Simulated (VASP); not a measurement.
# PbSe in VASP: further runs

The runs below take PbSe through surface energy, with PBEsol.

Everything below comes from runs of VASP 6.6.1. Logs are shortened: lines on timing, memory, paths and dates and some standing lists are left out, and cuts for length are marked.

**1. Starting point**

The cell holds a slab with vacuum, 6 atoms: a = 4.310 Å, b = 4.310 Å, c = 15.095 Å, α = 90.00°, β = 90.00°, γ = 90.00°.

**2. Surface energy, PBEsol**

INCAR.step1 reads:

```
SYSTEM = PbSe
PREC = Accurate
ENCUT = 310
EDIFF = 0.001
ISMEAR = 0
SIGMA = 0.2
LREAL = .False.
LASPH = .True.
ALGO = Normal
NELM = 120
LWAVE = .False.
LCHARG = .False.
GGA = PS
KPAR = 8
```

KPOINTS.step1 reads:

```
Automatic mesh
0
Gamma
  6 6 18
  0 0 0
```

POSCAR.step1 reads:

```
PbSe
1.0
    4.3096683404      0.0000000000      0.0000000000
    0.0000000000      4.3096683404      0.0000000000
    2.1548341701      2.1548341701      3.0473957081
Pb Se
1 1
Direct
    0.0000000000      0.0000000000      0.0000000000
    0.5000000000      0.5000000000      0.0000000000
```

INCAR.step2 reads:

```
SYSTEM = PbSe
PREC = Accurate
ENCUT = 310
EDIFF = 0.001
ISMEAR = 0
SIGMA = 0.2
LREAL = .False.
LASPH = .True.
ALGO = Normal
NELM = 120
LWAVE = .False.
LCHARG = .False.
GGA = PS
KPAR = 8
LVHAR = .True.
LVACPOTAV = .True.
LDIPOL = .True.
IDIPOL = 3
DIPOL = 0.5 0.5 0.5
```

KPOINTS.step2 reads:

```
Automatic mesh
0
Gamma
  6 6 1
  0 0 0
```

POSCAR.step2 reads:

```
PbSe
1.0
    4.3096683404      0.0000000000      0.0000000000
    0.0000000000      4.3096683404      0.0000000000
    0.0000000000      0.0000000000     15.0947914145
Pb Se
3 3
Direct
    0.2500000000      0.2500000000      0.2981160770
    0.7500000000      0.7500000000      0.5000000000
    0.2500000000      0.2500000000      0.7018839230
    0.7500000000      0.7500000000      0.2981160770
    0.2500000000      0.2500000000      0.5000000000
    0.7500000000      0.7500000000      0.7018839230
```

Potentials or basis: VASP PAW PBE potentials, release 64 (Pb_d, Se).

Started as:

```sh
cat potpaw_PBE.64/Pb_d/POTCAR potpaw_PBE.64/Se/POTCAR > POTCAR
cp INCAR.step1 INCAR
cp KPOINTS.step1 KPOINTS
cp POSCAR.step1 POSCAR
mpirun -np 8 vasp_std > vasp.out
rm WAVECAR CHG
cp INCAR.step2 INCAR
cp KPOINTS.step2 KPOINTS
cp POSCAR.step2 POSCAR
mpirun -np 8 vasp_std > vasp.out
```

OUTCAR:

```text
SYSTEM = PbSe
   PREC = Accurate
   ENCUT = 310
   EDIFF = 0.001
   ISMEAR = 0
   LREAL = .False.
   LASPH = .True.
   NELM = 120
   GGA = PS

 Found     10 irreducible k-points:

 Following reciprocal coordinates:
            Coordinates               Weight
  0.000000  0.000000  0.000000      1.000000
  0.166667  0.000000  0.000000      4.000000
  0.333333  0.000000  0.000000      4.000000
  0.500000  0.000000  0.000000      2.000000
  0.166667  0.166667  0.000000      4.000000
  0.333333  0.166667  0.000000      8.000000
   k-points           NKPTS =     10   k-points in BZ     NKDIM =     10   number of bands    NBANDS=     36
   number of dos      NEDOS =    301   number of ions     NIONS =      6
   total plane-waves  NPLWV =  70560
   dimension x,y,z NGX =    28 NGY =   28 NGZ =   90
   dimension x,y,z NGXF=    56 NGYF=   56 NGZF=  180
   ions per type =               3   3
   NGX,Y,Z   is equivalent  to a cutoff of  10.80, 10.80,  9.91 a.u.
   NGXF,Y,Z  is equivalent  to a cutoff of  21.60, 21.60, 19.82 a.u.
 SYSTEM =  PbSe
   PREC   = accura    normal or accurate (medium, high low for compatibility)
   ISTART =      0    job   : 0-new  1-cont  2-samecut
   ICHARG =      2    charge: 1-file 2-atom 10-const
   ISPIN  =      1    spin polarized calculation?
   LNONCOLLINEAR =      F non collinear calculations
   LSORBIT =      F    spin-orbit coupling
   LASPH  =      T    aspherical Exc in radial PAW
   ENCUT  =  310.0 eV  22.78 Ry    4.77 a.u.   6.19  6.19 21.67*2*pi/ulx,y,z
   NELM   =    120;   NELMIN=  2; NELMDL= -5     # of ELM steps
   EDIFF  = 0.1E-02   stopping-criterion for ELM
   LREAL  =      F    real-space projection
   EDIFFG = 0.1E-01   stopping-criterion for IOM
   NSW    =      0    number of steps for IOM
   IBRION =     -1    ionic relax: 0-MD 1-quasi-New 2-CG
   NFREE  =      0    steps in history (QN), initial steepest desc. (CG)
   ISIF   =      2    stress and relaxation
   ISYM   =      2    0-nonsym 1-usesym 2-fastsym
   POTIM  = 0.5000    time-step for ionic-motion
   TEBEG  =    0.0;   TEEND  =   0.0 temperature during run

   SCALEE = 1.0000    scale energy and forces
   PSTRESS=    0.0 pullay stress
   NELECT =      60.0000    total number of electrons
   NUPDOWN=      -1.0000    fix difference up-down
   EMIN   =  10.00;   EMAX   =-10.00  energy-range for DOS
   EFERMI =   0.00;   METHOD = LEGACY
   ISMEAR =     0;   SIGMA  =   0.20  broadening in eV -4-tet -1-fermi 0-gaus
   EFERMI_NEDOS =   21; number of points for ismear=-14 and -15
   IALGO  =     38    algorithm
   IMIX   =      4    mixing-type and parameters
     AMIX     =   0.40;   BMIX     =  1.00
     AMIX_MAG =   1.60;   BMIX_MAG =  1.00
  volume/ion in A,a.u.               =      46.73       315.33
  Fermi-wavevector in a.u.,A,eV,Ry     =   0.979235  1.850486 13.046646  0.958901
  Thomas-Fermi vector in A             =   2.110073
   LORBIT       =      0    0 simple, 1 ext, 2 COOP (PROOUT), +10 PAW based schemes
   GGA     = PS    functional components
   LHFCALC =     F    Hartree Fock is set to
   AEXX    =    0.0000 exact exchange contribution
   IVDW    =     0    specifies the selected vdW correction
   LEPSILON=     F    determine dielectric tensor
   LRPA    =     F    only Hartree local field effects (RPA)

   CSHIFT  =0.1000    complex shift for real part using Kramers Kronig

   OMEGAMAX=  -1.0    maximum frequency
 non-spin polarized calculation
 Gauss-broadening in eV      SIGMA  =   0.20
  energy-cutoff  :      310.00
  volume of cell :      280.36
 maximum number of plane-waves:      3488
 NGX is ok and might be reduce to    28
   NGX = 13   NGY = 13   NGZ = 43

 number of electron      60.0000004 magnetization

 DIPCOR: dipole corrections for dipol
 direction  3 min pos     1,
 dipolmoment           0.000000      0.000000     -0.000000 electrons x Angstroem
 Tr[quadrupol]      -133.144903

 energy correction for charged system         0.000000 eV

 dipol+quadrupol energy correction           -0.000000 eV

 added-field ion interaction          0.000000 eV  (added to PSCEN)

 Free energy of the ion-electron system (eV)
  ---------------------------------------------------
  ext. energy  EPLUGINS =         0.00000000
  ---------------------------------------------------
  free energy    TOTEN  =       -26.02909817 eV

  energy without entropy =      -26.02863342  energy(sigma->0) =      -26.02886579

 E-fermi :   1.4826     XC(G=0):  -6.7404

 val. band max:        1.1163876476   @ k =   0.5000   0.0000   0.0000
 cond. band min:       1.8481073085   @ k =   0.5000   0.0000   0.0000
 fundamental gap:      0.7317196610
 Fermi energy:         1.4826124951

 k-point     1 :       0.0000    0.0000    0.0000
  band No.  band energies     occupation
      1     -15.7105      2.00000
      2     -15.6949      2.00000
      3     -15.6092      2.00000
      4     -15.6092      2.00000
      5     -15.6086      2.00000
      6     -15.6086      2.00000
[... 28 lines left out ...]
     35       6.0137      0.00000
     36       6.0663      0.00000

 k-point     2 :       0.1667    0.0000    0.0000
  band No.  band energies     occupation
      1     -15.7013      2.00000
      2     -15.6870      2.00000
      3     -15.6120      2.00000
      4     -15.6119      2.00000
      5     -15.6089      2.00000
      6     -15.6088      2.00000
[... 28 lines left out ...]
     35       5.0914      0.00000
     36       5.1753      0.00000

 k-point     3 :       0.3333    0.0000    0.0000
  band No.  band energies     occupation
      1     -15.6841      2.00000
      2     -15.6726      2.00000
      3     -15.6179      2.00000
      4     -15.6174      2.00000
      5     -15.6085      2.00000
      6     -15.6077      2.00000
[... 28 lines left out ...]
     35       3.6705      0.00000
     36       3.8781      0.00000

 k-point     4 :       0.5000    0.0000    0.0000
  band No.  band energies     occupation
      1     -15.6758      2.00000
      2     -15.6660      2.00000
      3     -15.6213      2.00000
      4     -15.6199      2.00000
      5     -15.6087      2.00000
      6     -15.6072      2.00000
[... 28 lines left out ...]
     35       3.1029      0.00000
     36       3.2940      0.00000

 k-point     5 :       0.1667    0.1667    0.0000
  band No.  band energies     occupation
      1     -15.6940      2.00000
      2     -15.6803      2.00000
      3     -15.6122      2.00000
      4     -15.6117      2.00000
      5     -15.6112      2.00000
      6     -15.6111      2.00000
[... 28 lines left out ...]
     35       4.0968      0.00000
     36       5.3077      0.00000

 k-point     6 :       0.3333    0.1667    0.0000
  band No.  band energies     occupation
      1     -15.6801      2.00000
      2     -15.6675      2.00000
      3     -15.6175      2.00000
      4     -15.6172      2.00000
      5     -15.6111      2.00000
      6     -15.6107      2.00000
[... 28 lines left out ...]
     35       3.8712      0.00000
     36       4.9521      0.00000

 [... further k-points ...]
[... 5 lines left out ...]
  --------------------------------------------------------------------------------------
  -------------------------------------------------------------------------------------
  Total       -1.5257324     -1.5257324     -2.3351438      0.0000000      0.0000000      0.0000000
  in kB       -8.7191500     -8.7191500    -13.3447179      0.0000000      0.0000000      0.0000000
  external PRESSURE =     -10.2610060 kB  Pullay stress =       0.0000000 kB

 VOLUME and BASIS-vectors are now :
 -----------------------------------------------------------------------------
  energy-cutoff  :      310.00
  volume of cell :      280.36
      direct lattice vectors                 reciprocal lattice vectors
     4.309668340  0.000000000  0.000000000     0.232036417  0.000000000  0.000000000
     0.000000000  4.309668340  0.000000000     0.000000000  0.232036417  0.000000000
     0.000000000  0.000000000 15.094791414     0.000000000  0.000000000  0.066248017

 POSITION                                       TOTAL-FORCE (eV/Angst)
 -----------------------------------------------------------------------------------
      1.07742      1.07742      4.50000        -0.000000     -0.000000      0.341408
      3.23225      3.23225      7.54740         0.000000      0.000000      0.000000
      1.07742      1.07742     10.59479         0.000000      0.000000     -0.341408
      3.23225      3.23225      4.50000        -0.000000     -0.000000      0.108954
      1.07742      1.07742      7.54740         0.000000     -0.000000      0.000000
      3.23225      3.23225     10.59479        -0.000000     -0.000000     -0.108954
 -----------------------------------------------------------------------------------
    total drift:                                0.000000      0.000000     -0.000000

  FREE ENERGIE OF THE ION-ELECTRON SYSTEM (eV)
  ---------------------------------------------------
  free  energy   TOTEN  =       -26.0290981658 eV

  energy  without entropy=      -26.0286334230  energy(sigma->0) =      -26.02886579
```

It took 11 s on 8 MPI ranks of AMD EPYC 9R45 (Zen 5), shared host; peak memory 0.24 GiB.

The run converged, but some of its settings lie outside the range that counts as converged, so its numbers aren't taken as properties of the slab.

Results:

```
Free energy            : -26.0291 eV
Largest force          : 0.341 eV/Å
Band gap on the k mesh : 0.73 eV, direct
```

Caveat: the PAW data sets were made with another functional, which shifts forces and pressure a little; spin-orbit coupling is left out, which as a rule narrows the gap of such compounds by several tenths of an eV.

[end of part 1 of 2]
